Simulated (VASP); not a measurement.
# Li2Pt (P6/mmm) in VASP: single point with PBEsol

Aim: the single point of Li2Pt with PBEsol.

Everything below comes from runs of VASP 6.6.1. Logs are shortened: lines on timing, memory, paths and dates and some standing lists are left out, and cuts for length are marked.

## (1) The cell of the first run

It takes space group P6/mmm (No. 191, hexagonal). Conventional cell: a = 4.186 Å, b = 4.186 Å, c = 2.661 Å, α = 90.00°, β = 90.00°, γ = 120.00°. Li (site symmetry -6m2) has 5 Li at 2.42 to 2.66 Å and 6 Pt at 2.76 Å within 3.2 Å. Within 3.5 Å of Pt (site symmetry 6/mmm) lie 2 Pt at 2.66 Å and 12 Li at 2.76 Å.

## (2) Single point, PBEsol

File INCAR:

```
ALGO = Normal
EDIFF = 1E-6
ENCUT = 520
GGA = PS
ISIF = 2
ISMEAR = 0
LASPH = True
LCHARG = True
LELF = True
LREAL = False
LVHAR = True
LWAVE = False
NBANDS = 15
NELM = 100
PREC = Accurate
SIGMA = 0.1
```

File KPOINTS:

```
k-points
0
Gamma
  21 21 26
```

File POSCAR:

```
Li2Pt
1.0
    4.1860000000      0.0000000000      0.0000000000
   -2.0930000000      3.6251823402      0.0000000000
    0.0000000000      0.0000000000      2.6610000000
Li Pt
2 1
Direct
    0.3333333333      0.6666666667      0.5000000000
    0.6666666667      0.3333333333      0.5000000000
    0.0000000000      0.0000000000      0.0000000000
```

Potentials or basis: VASP PAW PBE potentials, release 64 (Li_sv, Pt).

Command:

```bash
> cat potpaw_PBE.64/Li_sv/POTCAR potpaw_PBE.64/Pt/POTCAR > POTCAR
> mpirun -np 1 vasp_std > vasp.out
```

OUTCAR:

```text
EDIFF = 1E-6
   ENCUT = 520
   GGA = PS
   ISIF = 2
   ISMEAR = 0
   LASPH = True
   LREAL = False
   NELM = 100
   PREC = Accurate

 ion  position               nearest neighbor table
   1  0.333  0.667  0.500-   2 2.42   2 2.42   2 2.42   3 2.76   3 2.76   3 2.76   3 2.76   3 2.76
                             3 2.76
   2  0.667  0.333  0.500-   1 2.42   1 2.42   1 2.42   3 2.76   3 2.76   3 2.76   3 2.76   3 2.76
                             3 2.76
   3  0.000  0.000  0.000-   1 2.76   2 2.76   1 2.76   2 2.76   1 2.76   1 2.76   2 2.76   2 2.76
                             2 2.76   2 2.76   1 2.76   1 2.76

  LATTYP: Found a hexagonal cell.
 ALAT       =     4.1860000000
 C/A-ratio  =     0.6356903966

  Lattice vectors:

 A1 = (   4.1860000000,   0.0000000000,   0.0000000000)
 A2 = (  -2.0930000000,   3.6251823402,   0.0000000000)
 A3 = (   0.0000000000,   0.0000000000,   2.6610000000)

Analysis of symmetry for initial positions (statically):
=====================================================================
 Subroutine PRICEL returns:
 Original cell was already a primitive cell.

 Routine SETGRP: Setting up the symmetry group for a
 hexagonal supercell.

 Subroutine GETGRP returns: Found 24 space group operations
 (whereof 24 operations were pure point group operations)
 out of a pool of 24 trial point group operations.

The static configuration has the point symmetry D_6h.

Analysis of symmetry for dynamics (positions and initial velocities):
=====================================================================
 Subroutine PRICEL returns:
 Original cell was already a primitive cell.

 Routine SETGRP: Setting up the symmetry group for a
 hexagonal supercell.

 Subroutine GETGRP returns: Found 24 space group operations
 (whereof 24 operations were pure point group operations)
 out of a pool of 24 trial point group operations.

The dynamic configuration has the point symmetry D_6h.

 Subroutine INISYM returns: Found 24 space group operations
 (whereof 24 operations are pure point group operations),
 and found     1 'primitive' translations

----------------------------------------------------------------------------------------

                                     Primitive cell

  volume of cell :      40.3807

  direct lattice vectors                    reciprocal lattice vectors
     4.186000000  0.000000000  0.000000000     0.238891543  0.137924097  0.000000000
    -2.093000000  3.625182340  0.000000000     0.000000000  0.275848194  0.000000000
[... 101 lines left out ...]
   EFERMI =   0.00;   METHOD = LEGACY
   ISMEAR =     0;   SIGMA  =   0.10  broadening in eV -4-tet -1-fermi 0-gaus
   EFERMI_NEDOS =   21; number of points for ismear=-14 and -15
   IALGO  =     38    algorithm
   IMIX   =      4    mixing-type and parameters
     AMIX     =   0.40;   BMIX     =  1.00
     AMIX_MAG =   1.60;   BMIX_MAG =  1.00
  volume/ion in A,a.u.               =      13.46        90.83
  Fermi-wavevector in a.u.,A,eV,Ry     =   1.202422  2.272248 19.671551  1.445818
  Thomas-Fermi vector in A             =   2.338204
   LORBIT       =      0    0 simple, 1 ext, 2 COOP (PROOUT), +10 PAW based schemes
   GGA     = PS    functional components
   LHFCALC =     F    Hartree Fock is set to
   AEXX    =    0.0000 exact exchange contribution
   IVDW    =     0    specifies the selected vdW correction
   LEPSILON=     F    determine dielectric tensor
   LRPA    =     F    only Hartree local field effects (RPA)
 non-spin polarized calculation
 Gauss-broadening in eV      SIGMA  =   0.10
  energy-cutoff  :      520.00
  volume of cell :       40.38
 maximum number of plane-waves:      1106
 NGX is ok and might be reduce to    32
   NGX = 15   NGY = 15   NGZ =  9

 number of electron      15.9999993 magnetization

 Free energy of the ion-electron system (eV)
  ---------------------------------------------------
  ext. energy  EPLUGINS =         0.00000000
  ---------------------------------------------------
  free energy    TOTEN  =       -12.34806265 eV

  energy without entropy =      -12.34405737  energy(sigma->0) =      -12.34606001

 E-fermi :   5.0788     XC(G=0): -10.2989

 val. band max:        5.0712637753   @ k =   0.2857   0.1905   0.1154
 cond. band min:       5.0813151742   @ k =   0.2381   0.0476   0.4231
 fundamental gap:      0.0100513988
 Fermi energy:         5.0788421202

 k-point     1 :       0.0000    0.0000    0.0000
  band No.  band energies     occupation
      1     -39.9536      2.00000
      2     -39.8408      2.00000
      3      -1.5915      2.00000
      4       0.6826      2.00000
      5       1.7775      2.00000
      6       1.7775      2.00000
      7       4.4352      2.00000
      8       4.4352      2.00000
      9       8.9091      0.00000
     10       8.9091      0.00000
     11      11.4878      0.00000
     12      11.4878      0.00000
     13      14.1779      0.00000
     14      15.1321      0.00000
[... 401 lines left out ...]
      2     -39.8552      2.00000
      3      -1.2667      2.00000
      4       0.9266      2.00000
      5       1.7942      2.00000
      6       2.2134      2.00000
      7       4.3722      2.00000
      8       4.4196      2.00000
      9       5.9541      0.00000
     10       6.9766      0.00000
     11      12.6775      0.00000
     12      13.7697      0.00000
     13      15.7003      0.00000
     14      17.6227      0.00000
     15      17.8381      0.00000

 [... further k-points ...]

------------------------ aborting loop because EDIFF is reached ----------------------------------------

  FORCE on cell =-STRESS in cart. coord.  units (eV):
  Direction    XX          YY          ZZ          XY          YZ          ZX
  --------------------------------------------------------------------------------------
  -------------------------------------------------------------------------------------
  Total       -0.3115722     -0.3115722     -0.6805176      0.0000000      0.0000000      0.0000000
  in kB      -12.3621890    -12.3621890    -27.0007602      0.0000000      0.0000000      0.0000000
  external PRESSURE =     -17.2417127 kB  Pullay stress =       0.0000000 kB

 VOLUME and BASIS-vectors are now :
 -----------------------------------------------------------------------------
  energy-cutoff  :      520.00
  volume of cell :       40.38
      direct lattice vectors                 reciprocal lattice vectors
     4.186000000  0.000000000  0.000000000     0.238891543  0.137924097  0.000000000
    -2.093000000  3.625182340  0.000000000     0.000000000  0.275848194  0.000000000
     0.000000000  0.000000000  2.661000000     0.000000000  0.000000000  0.375798572

 POSITION                                       TOTAL-FORCE (eV/Angst)
 -----------------------------------------------------------------------------------
     -0.00000      2.41679      1.33050        -0.000000     -0.000000      0.000000
      2.09300      1.20839      1.33050         0.000000     -0.000000     -0.000000
      0.00000      0.00000      0.00000         0.000000      0.000000      0.000000
 -----------------------------------------------------------------------------------
    total drift:                                0.000000     -0.000000     -0.000000

  FREE ENERGIE OF THE ION-ELECTRON SYSTEM (eV)
  ---------------------------------------------------
  free  energy   TOTEN  =       -12.3480626472 eV

  energy  without entropy=      -12.3440573651  energy(sigma->0) =      -12.34606001
```

OSZICAR:

```text
N       E                     dE             d eps       ncg     rms          rms(c)
DAV:   1     0.730531397126E+02    0.73053E+02   -0.72097E+03 20560   0.110E+03
DAV:   2    -0.580909897712E+01   -0.78862E+02   -0.71702E+02 24311   0.238E+02
DAV:   3    -0.130006985603E+02   -0.71916E+01   -0.70367E+01 38333   0.473E+01
DAV:   4    -0.131005408221E+02   -0.99842E-01   -0.99545E-01 22595   0.788E+00
DAV:   5    -0.131020616087E+02   -0.15208E-02   -0.15206E-02 29478   0.754E-01    0.762E+00
DAV:   6    -0.125643855870E+02    0.53768E+00   -0.27133E+00 22029   0.140E+01    0.264E+00
DAV:   7    -0.123654306991E+02    0.19895E+00   -0.31804E-01 21763   0.510E+00    0.986E-01
DAV:   8    -0.123505271469E+02    0.14904E-01   -0.20592E-02 28493   0.101E+00    0.444E-01
DAV:   9    -0.123480076223E+02    0.25195E-02   -0.76122E-03 25765   0.731E-01    0.872E-02
DAV:  10    -0.123480618033E+02   -0.54181E-04   -0.13805E-04 26176   0.971E-02    0.139E-02
DAV:  11    -0.123480628398E+02   -0.10364E-05   -0.10824E-05 28659   0.283E-02    0.290E-03
DAV:  12    -0.123480626472E+02    0.19258E-06   -0.25794E-07 19434   0.499E-03
   1 F= -.12348063E+02 E0= -.12346060E+02  d E =-.400528E-02
```

Run time: 3.8 min. Hardware: 1 thread of Intel Xeon Platinum 8375C at 2.90GHz (Ice Lake), shared host; peak memory 0.47 GiB.

Results:

```
Free energy            : -12.3481 eV
Band gap on the k mesh : zero (bands 8 and 9 overlap by 1.87 eV)
```

Levels at points of the mesh, in eV from the Fermi level:
```tsv
k point	band 5	band 6	band 7	band 8	band 9	band 10	band 11	band 12
(0.00, 0.00, 0.00)	-3.30	-3.30	-0.64	-0.64	3.83	3.83	6.41	6.41
(0.00, 0.00, 0.50)	-3.76	-2.14	-2.14	0.51	2.85	6.57	6.57	7.34
```

Caveat: the cutoff is under 1.25 times the usual one of these potentials, so pressure, stress and relaxed cells hold a basis-set (Pulay) error; the PAW data sets were made with another functional, which shifts forces and pressure a little; spin-orbit coupling is left out, which moves the levels of the heavy elements.
